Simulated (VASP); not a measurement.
# KLuS2 (R-3m) in VASP: notebook

The runs below take KLuS2 through single point, with LDA.

Program: VASP 6.6.1. These are calculated values, not measurements. Logs are shortened: lines on timing, memory, paths and dates and some standing lists are left out, and cuts for length are marked.

## (1) The cell of the first run

Symmetry: R-3m, No. 166, trigonal system. The conventional cell has a = 3.949 Å, b = 3.949 Å, c = 22.090 Å, α = 90.00°, β = 90.00°, γ = 120.00°. K (site symmetry -3m) has 6 S at 3.17 Å and 6 K at 3.95 Å and 6 Lu at 4.33 Å within 4.4 Å. Within 3.6 Å of Lu (site symmetry -3m) lie 6 S at 2.72 Å. Within 4.0 Å of S (site symmetry 3m) lie 3 Lu at 2.72 Å and 3 K at 3.17 Å and 9 S at 3.74 to 3.95 Å.

## (2) Single point, LDA (zz strain of +1 %)

INCAR

```
SYSTEM = KLuS2
PREC     = Accurate       ! precision mode
ENCUT    = 520            ! plane-wave cutoff, eV
EDIFF    = 1E-7           ! SCF threshold, eV
ISMEAR   = -1             ! smearing method
SIGMA    = 0.01           ! smearing width, eV
LREAL    = .False.        ! projectors in reciprocal space
LASPH    = .True.         ! aspherical terms in the spheres
NELM     = 60             ! most SCF steps
ALGO     = Normal         ! electronic algorithm
ISIF     = 2              ! what is computed and relaxed
LWAVE    = .False.        ! write WAVECAR
LCHARG   = .True.         ! write CHGCAR
GGA      = CA             ! functional
LELF     = .True.         ! ELF
LVHAR    = .True.       
NBANDS   = 31             ! bands
```

KPOINTS

```
regular mesh
0
Gamma
  7 7 7
  0 0 0
```

POSCAR

```
KLuS2
1.0
    1.9745012299      1.1399788166      7.3632333000
   -1.9745012299      1.1399788166      7.3632333000
    0.0000000000     -2.2799576331      7.3632333000
K Lu S
1 1 2
Direct
    0.0000000000      0.0000000000      0.0000000000
    0.5000000000      0.5000000000      0.5000000000
    0.2336900000      0.2336900000      0.2336900000
    0.7663100000      0.7663100000      0.7663100000
```

Potentials or basis: VASP PAW PBE potentials, release 64 (K_sv, Lu, S).

On the command line:

```sh
$ cat potpaw_PBE.64/K_sv/POTCAR potpaw_PBE.64/Lu/POTCAR potpaw_PBE.64/S/POTCAR > POTCAR
$ mpirun -np 1 vasp_std > vasp.out
```

OUTCAR:

```text
SYSTEM = KLuS2
   PREC = Accurate
   ENCUT = 520
   EDIFF = 1E-7
   ISMEAR = -1
   LREAL = .False.
   LASPH = .True.
   NELM = 60
   ISIF = 2
   GGA = CA

 ion  position               nearest neighbor table
   1  0.000  0.000  0.000-   4 3.17   3 3.17   4 3.17   4 3.17   3 3.17   3 3.17
   2  0.500  0.500  0.500-   3 2.72   4 2.72   3 2.72   3 2.72   4 2.72   4 2.72
   3  0.234  0.234  0.234-   2 2.72   2 2.72   2 2.72   1 3.17   1 3.17   1 3.17
   4  0.766  0.766  0.766-   2 2.72   2 2.72   2 2.72   1 3.17   1 3.17   1 3.17

  LATTYP: Found a trigonal (rhomboedric) cell.
 ALAT       =     7.7081392981
 COS(alpha) =     0.8687662001

  Lattice vectors:

 A1 = (   1.9745012299,   1.1399788166,   7.3632333000)
 A2 = (  -1.9745012299,   1.1399788166,   7.3632333000)
 A3 = (   0.0000000000,  -2.2799576331,   7.3632333000)

Analysis of symmetry for initial positions (statically):
=====================================================================
 Subroutine PRICEL returns:
 Original cell was already a primitive cell.

 Routine SETGRP: Setting up the symmetry group for a
 trigonal (rhombohedral) supercell.

 Subroutine GETGRP returns: Found 12 space group operations
 (whereof 12 operations were pure point group operations)
 out of a pool of 12 trial point group operations.

The static configuration has the point symmetry D_3d.

Analysis of symmetry for dynamics (positions and initial velocities):
=====================================================================
 Subroutine PRICEL returns:
 Original cell was already a primitive cell.

 Routine SETGRP: Setting up the symmetry group for a
 trigonal (rhombohedral) supercell.

 Subroutine GETGRP returns: Found 12 space group operations
 (whereof 12 operations were pure point group operations)
 out of a pool of 12 trial point group operations.

The dynamic configuration has the point symmetry D_3d.

 Subroutine INISYM returns: Found 12 space group operations
 (whereof 12 operations are pure point group operations),
 and found     1 'primitive' translations

----------------------------------------------------------------------------------------

                                     Primitive cell
[... 89 lines left out ...]
   ISPIN  =      1    spin polarized calculation?
   LNONCOLLINEAR =      F non collinear calculations
   LSORBIT =      F    spin-orbit coupling
   LASPH  =      T    aspherical Exc in radial PAW
   ENCUT  =  520.0 eV  38.22 Ry    6.18 a.u.  14.33 14.33 14.33*2*pi/ulx,y,z
   NELM   =     60;   NELMIN=  2; NELMDL= -5     # of ELM steps
   EDIFF  = 0.1E-06   stopping-criterion for ELM
   LREAL  =      F    real-space projection
   EDIFFG = 0.1E-05   stopping-criterion for IOM
   NSW    =      0    number of steps for IOM
   IBRION =     -1    ionic relax: 0-MD 1-quasi-New 2-CG
   NFREE  =      0    steps in history (QN), initial steepest desc. (CG)
   ISIF   =      2    stress and relaxation
   ISYM   =      2    0-nonsym 1-usesym 2-fastsym
   POTIM  = 0.5000    time-step for ionic-motion
   TEBEG  =    0.0;   TEEND  =   0.0 temperature during run
   PSTRESS=    0.0 pullay stress
   NELECT =      46.0000    total number of electrons
   NUPDOWN=      -1.0000    fix difference up-down
   EMIN   =  10.00;   EMAX   =-10.00  energy-range for DOS
   EFERMI =   0.00;   METHOD = LEGACY
   ISMEAR =    -1;   SIGMA  =   0.01  broadening in eV -4-tet -1-fermi 0-gaus
   EFERMI_NEDOS =   21; number of points for ismear=-14 and -15
   IALGO  =     38    algorithm
   IMIX   =      4    mixing-type and parameters
     AMIX     =   0.40;   BMIX     =  1.00
     AMIX_MAG =   1.60;   BMIX_MAG =  1.00
  volume/ion in A,a.u.               =      24.86       167.77
  Fermi-wavevector in a.u.,A,eV,Ry     =   1.266104  2.392590 21.810408  1.603020
  Thomas-Fermi vector in A             =   2.399322
   LORBIT       =      0    0 simple, 1 ext, 2 COOP (PROOUT), +10 PAW based schemes
   GGA     = CA    functional components
   LHFCALC =     F    Hartree Fock is set to
   AEXX    =    0.0000 exact exchange contribution
   IVDW    =     0    specifies the selected vdW correction
   LEPSILON=     F    determine dielectric tensor
   LRPA    =     F    only Hartree local field effects (RPA)
 non-spin polarized calculation
  energy-cutoff  :      520.00
  volume of cell :       99.44
 maximum number of plane-waves:      2710
 NGX is ok and might be reduce to    60
   NGX = 29   NGY = 29   NGZ = 29

 number of electron      46.0000000 magnetization

 Free energy of the ion-electron system (eV)
  ---------------------------------------------------
  ext. energy  EPLUGINS =         0.00000000
  ---------------------------------------------------
  free energy    TOTEN  =       -23.40660738 eV

  energy without entropy =      -23.40660738  energy(sigma->0) =      -23.40660738

 E-fermi :   1.7058     XC(G=0):  -9.7038

 val. band max:        1.4910250657   @ k =   0.0000   0.0000   0.0000
 cond. band min:       3.5930196443   @ k =  -0.4286  -0.4286   0.1429
 fundamental gap:      2.1019945786
 Fermi energy:         1.7058174111

 k-point     1 :       0.0000    0.0000    0.0000
  band No.  band energies     occupation
      1     -53.3197      2.00000
      2     -27.2905      2.00000
      3     -24.2360      2.00000
      4     -24.1362      2.00000
      5     -24.1362      2.00000
      6     -11.2439      2.00000
[... 805 lines left out ...]
     30       7.8517      0.00000
     31       8.4235      0.00000

 [... further k-points ...]

------------------------ aborting loop because EDIFF is reached ----------------------------------------

  FORCE on cell =-STRESS in cart. coord.  units (eV):
  Direction    XX          YY          ZZ          XY          YZ          ZX
  --------------------------------------------------------------------------------------
  -------------------------------------------------------------------------------------
  Total       -2.3718362     -2.3718362     -2.7791782      0.0000000     -0.0000000      0.0000000
  in kB      -38.2138925    -38.2138925    -44.7767922      0.0000000     -0.0000000      0.0000000
  external PRESSURE =     -40.4015257 kB  Pullay stress =       0.0000000 kB

 VOLUME and BASIS-vectors are now :
 -----------------------------------------------------------------------------
  energy-cutoff  :      520.00
  volume of cell :       99.44
      direct lattice vectors                 reciprocal lattice vectors
     1.974501230  1.139978817  7.363233300     0.253228508  0.146201547  0.045269968
    -1.974501230  1.139978817  7.363233300    -0.253228508  0.146201547  0.045269968
     0.000000000 -2.279957633  7.363233300     0.000000000 -0.292403094  0.045269968

 POSITION                                       TOTAL-FORCE (eV/Angst)
 -----------------------------------------------------------------------------------
      0.00000      0.00000      0.00000         0.000000      0.000000     -0.000000
      0.00000      0.00000     11.04485         0.000000      0.000000     -0.000000
      0.00000      0.00000      5.16214         0.000000     -0.000000     -0.321374
      0.00000      0.00000     16.92756         0.000000      0.000000      0.321374
 -----------------------------------------------------------------------------------
    total drift:                                0.000000      0.000000     -0.000000

  FREE ENERGIE OF THE ION-ELECTRON SYSTEM (eV)
  ---------------------------------------------------
  free  energy   TOTEN  =       -23.4066073775 eV

  energy  without entropy=      -23.4066073775  energy(sigma->0) =      -23.40660738
```

OSZICAR:

```text
N       E                     dE             d eps       ncg     rms          rms(c)
DAV:   1     0.321072134149E+03    0.32107E+03   -0.19465E+04  3973   0.390E+03
DAV:   2     0.165813644256E+02   -0.30449E+03   -0.28715E+03  3296   0.630E+02
DAV:   3    -0.214938864861E+02   -0.38075E+02   -0.37461E+02  3751   0.122E+02
DAV:   4    -0.244331128079E+02   -0.29392E+01   -0.29207E+01  4560   0.324E+01
DAV:   5    -0.245277779156E+02   -0.94665E-01   -0.94536E-01  4010   0.432E+00    0.839E+00
DAV:   6    -0.234037864937E+02    0.11240E+01   -0.17271E+00  4361   0.715E+01    0.518E+00
DAV:   7    -0.234430187853E+02   -0.39232E-01   -0.27301E+00  3699   0.743E+00    0.339E+00
DAV:   8    -0.234083950451E+02    0.34624E-01   -0.30964E-01  3855   0.585E+00    0.152E+00
DAV:   9    -0.234061526670E+02    0.22424E-02   -0.22503E-02  3853   0.188E+00    0.197E-01
DAV:  10    -0.234065158339E+02   -0.36317E-03   -0.32353E-03  4154   0.302E-01    0.139E-01
DAV:  11    -0.234065886186E+02   -0.72785E-04   -0.24851E-04  4228   0.121E-01    0.483E-02
DAV:  12    -0.234066057453E+02   -0.17127E-04   -0.59743E-05  4298   0.676E-02    0.131E-02
DAV:  13    -0.234066070652E+02   -0.13199E-05   -0.11124E-05  4072   0.233E-02    0.535E-03
DAV:  14    -0.234066073528E+02   -0.28757E-06   -0.93307E-07  3395   0.545E-03    0.176E-03
DAV:  15    -0.234066073775E+02   -0.24680E-07   -0.20392E-07  3003   0.401E-03
   1 F= -.23406607E+02 E0= -.23406607E+02  d E =-.156580E-11
```

stdout:

```text
POSCAR found type information on POSCAR K LuS
 POSCAR found :  3 types and       4 ions
 scaLAPACK will be used
 -----------------------------------------------------------------------------
|                                                                             |
|                                                                             |
|     You enforced a specific xc type in the INCAR file but a different       |
|     I HOPE YOU KNOW WHAT YOU ARE DOING!                                     |
|                                                                             |
 -----------------------------------------------------------------------------

 LDA part: xc-table for (Slater(with rela. corr.)+CA(PZ))
 , standard interpolation
 POSCAR, INCAR and KPOINTS ok, starting setup
 FFT: planning ... GRIDC
 FFT: planning ... GRID_SOFT
 FFT: planning ... GRID
 WAVECAR not read
 entering main loop
```

Run time: 5.1 min. Hardware: 1 thread of Intel Xeon 6975P-C (Granite Rapids), shared host; peak memory 0.44 GiB.

Results:

```yaml
Free_energy: -23.4066 eV
Pressure: -4.0 GPa
Largest_force: 0.321 eV/Å
Band_gap_on_the_k_mesh: 2.10 eV (least direct gap 2.92 eV)
```

Forces on the atoms (eV/Å):
```
K    0.000  0.000  0.000
Lu   0.000  0.000  0.000
S    0.000  0.000 -0.321
S    0.000  0.000  0.321
```

Levels at points of the mesh, in eV from the valence-band top:
| k point | band 20 | band 21 | band 22 | band 23 | band 24 | band 25 | band 26 | band 27 |
| --- | --- | --- | --- | --- | --- | --- | --- | --- |
| (0.00, 0.00, 0.00) | -1.71 | -0.38 | 0.00 | 0.00 | 3.18 | 3.51 | 3.51 | 3.51 |

Caveat: the cell differs from its parent crystal (zz strain of +1 %); the cell stands under tension; the PAW data sets were made with another functional, which shifts forces and pressure a little; spin-orbit coupling is left out, which moves the levels of the heavy elements; an odd mesh through Γ misses points on the zone boundary, where band edges can lie.

## (3) Single point, LDA (25.11 Å³/atom)

This run uses another cell than the first one, of 25.11 Å³/atom.

INCAR

```
PREC = Accurate
ENCUT = 520
EDIFF = 1E-7
ISMEAR = -1
SIGMA = 0.01
LREAL = False
LASPH = True
NELM = 60
ALGO = Normal
ISIF = 2
LWAVE = False
LCHARG = True
GGA = CA
LELF = True
LVHAR = True
NBANDS = 31
```

KPOINTS

```
regular mesh
0
Gamma
  7 7 7
```

POSCAR

```
KLuS2
1.0
    1.9875777781      1.1475285652      7.3386117382
   -1.9875777781      1.1475285652      7.3386117382
    0.0000000000     -2.2950571303      7.3386117382
K Lu S
1 1 2
Direct
    0.0000000000      0.0000000000      0.0000000000
    0.5000000000      0.5000000000      0.5000000000
    0.2336900000      0.2336900000      0.2336900000
    0.7663100000      0.7663100000      0.7663100000
```

Potentials or basis: VASP PAW PBE potentials, release 64 (K_sv, Lu, S).

On the command line:

```sh
$ cat potpaw_PBE.64/K_sv/POTCAR potpaw_PBE.64/Lu/POTCAR potpaw_PBE.64/S/POTCAR > POTCAR
$ mpirun -np 1 vasp_std > vasp.out
```

It took 4.2 min on 1 thread of Intel Xeon 6975P-C (Granite Rapids), shared host; peak memory 0.45 GiB.

It converged, with:

```
Free energy            : -23.3820 eV
Pressure               : -4.5 GPa
Largest force          : 0.354 eV/Å
Band gap on the k mesh : 2.15 eV (least direct gap 2.96 eV)
```

Forces on the atoms (eV/Å):
```
K    0.000  0.000  0.000
Lu   0.000  0.000  0.000
S    0.000  0.000 -0.354
S    0.000  0.000  0.354
```

Levels at points of the mesh, in eV from the valence-band top:
| k point | band 20 | band 21 | band 22 | band 23 | band 24 | band 25 | band 26 | band 27 |
| --- | --- | --- | --- | --- | --- | --- | --- | --- |
| (0.00, 0.00, 0.00) | -1.69 | -0.33 | 0.00 | 0.00 | 3.22 | 3.51 | 3.51 | 3.51 |

Caveat: the cell stands under tension; the PAW data sets were made with another functional, which shifts forces and pressure a little; spin-orbit coupling is left out, which moves the levels of the heavy elements; an odd mesh through Γ misses points on the zone boundary, where band edges can lie.

## (4) Single point, LDA (zz strain of +2 %)

INCAR

```
  ALGO = Normal
  EDIFF = 1E-7
  ENCUT = 520
  GGA = CA
  ISIF = 2
  ISMEAR = -1
  LASPH = T
  LCHARG = T
  LELF = T
  LREAL = F
  LVHAR = T
  LWAVE = F
  NBANDS = 31
  NELM = 60
  PREC = Accurate
  SIGMA = 0.01
```

KPOINTS

```
k-points
0
Gamma
  7 7 7
```

POSCAR

```
KLuS2
1.0
    1.9745012299      1.1399788166      7.4361366000
   -1.9745012299      1.1399788166      7.4361366000
    0.0000000000     -2.2799576331      7.4361366000
K Lu S
1 1 2
Direct
    0.0000000000      0.0000000000      0.0000000000
    0.5000000000      0.5000000000      0.5000000000
    0.2336900000      0.2336900000      0.2336900000
    0.7663100000      0.7663100000      0.7663100000
```

On the command line:

```sh
$ cat potpaw_PBE.64/K_sv/POTCAR potpaw_PBE.64/Lu/POTCAR potpaw_PBE.64/S/POTCAR > POTCAR
$ mpirun -np 1 vasp_std > vasp.out
```

Run time: 4.2 min. Hardware: 1 thread of Intel Xeon 6975P-C (Granite Rapids), shared host; peak memory 0.45 GiB.

Results (log left out):

| Item | Value |
| --- | --- |
| Free energy | -23.3766 eV |
| Pressure | -4.5 GPa |
| Largest force | 0.388 eV/Å |
| Band gap on the k mesh | 2.10 eV (least direct gap 2.90 eV) |

Forces in eV/Å, atoms in the order of the input:
```
K    0.000  0.000  0.000
Lu   0.000  0.000  0.000
S    0.000  0.000 -0.388
S    0.000  0.000  0.388
```

Stress tensor (GPa, compression positive):
```
-4.07  0.00  0.00
 0.00 -4.07  0.00
 0.00  0.00 -5.36
```

Levels at points of the mesh, in eV from the valence-band top:
```
           k point  band 19  band 20  band 21  band 22  band 23  band 24  band 25  band 26  band 27  band 28
(0.00, 0.00, 0.00)    -1.66    -1.66    -0.43     0.00     0.00     3.07     3.50     3.52     3.52     5.38
```

Caveat: the cell differs from its parent crystal (zz strain of +2 %); the cell stands under tension; the PAW data sets were made with another functional, which shifts forces and pressure a little; spin-orbit coupling is left out, which moves the levels of the heavy elements; an odd mesh through Γ misses points on the zone boundary, where band edges can lie.

## (5) The runs side by side

| cell | gap on the mesh (eV) | pressure (GPa) | largest force (eV/Å) |
| --- | --- | --- | --- |
| a = 7.708 Å, angles 29.7°, 4 atoms | 2.10 | -4.0 | 0.32 |
| a = 7.689 Å, angles 30.0°, 4 atoms | 2.15 | -4.5 | 0.35 |
| a = 7.778 Å, angles 29.4°, 4 atoms | 2.10 | -4.5 | 0.39 |

Alike in all rows: task single point; level LDA; potentials or basis VASP PAW PBE potentials, release 64 (K_sv, Lu, S); no spin polarisation; k mesh 7 × 7 × 7; cutoff (eV) 520; smearing fermi-dirac 0.01 eV.

Caveats: the cell stands under tension; the PAW data sets were made with another functional, which shifts forces and pressure a little; spin-orbit coupling is left out, which moves the levels of the heavy elements; an odd mesh through Γ misses points on the zone boundary, where band edges can lie.

Total energies depend on the potentials used, so only differences within one code and one set of settings carry meaning.
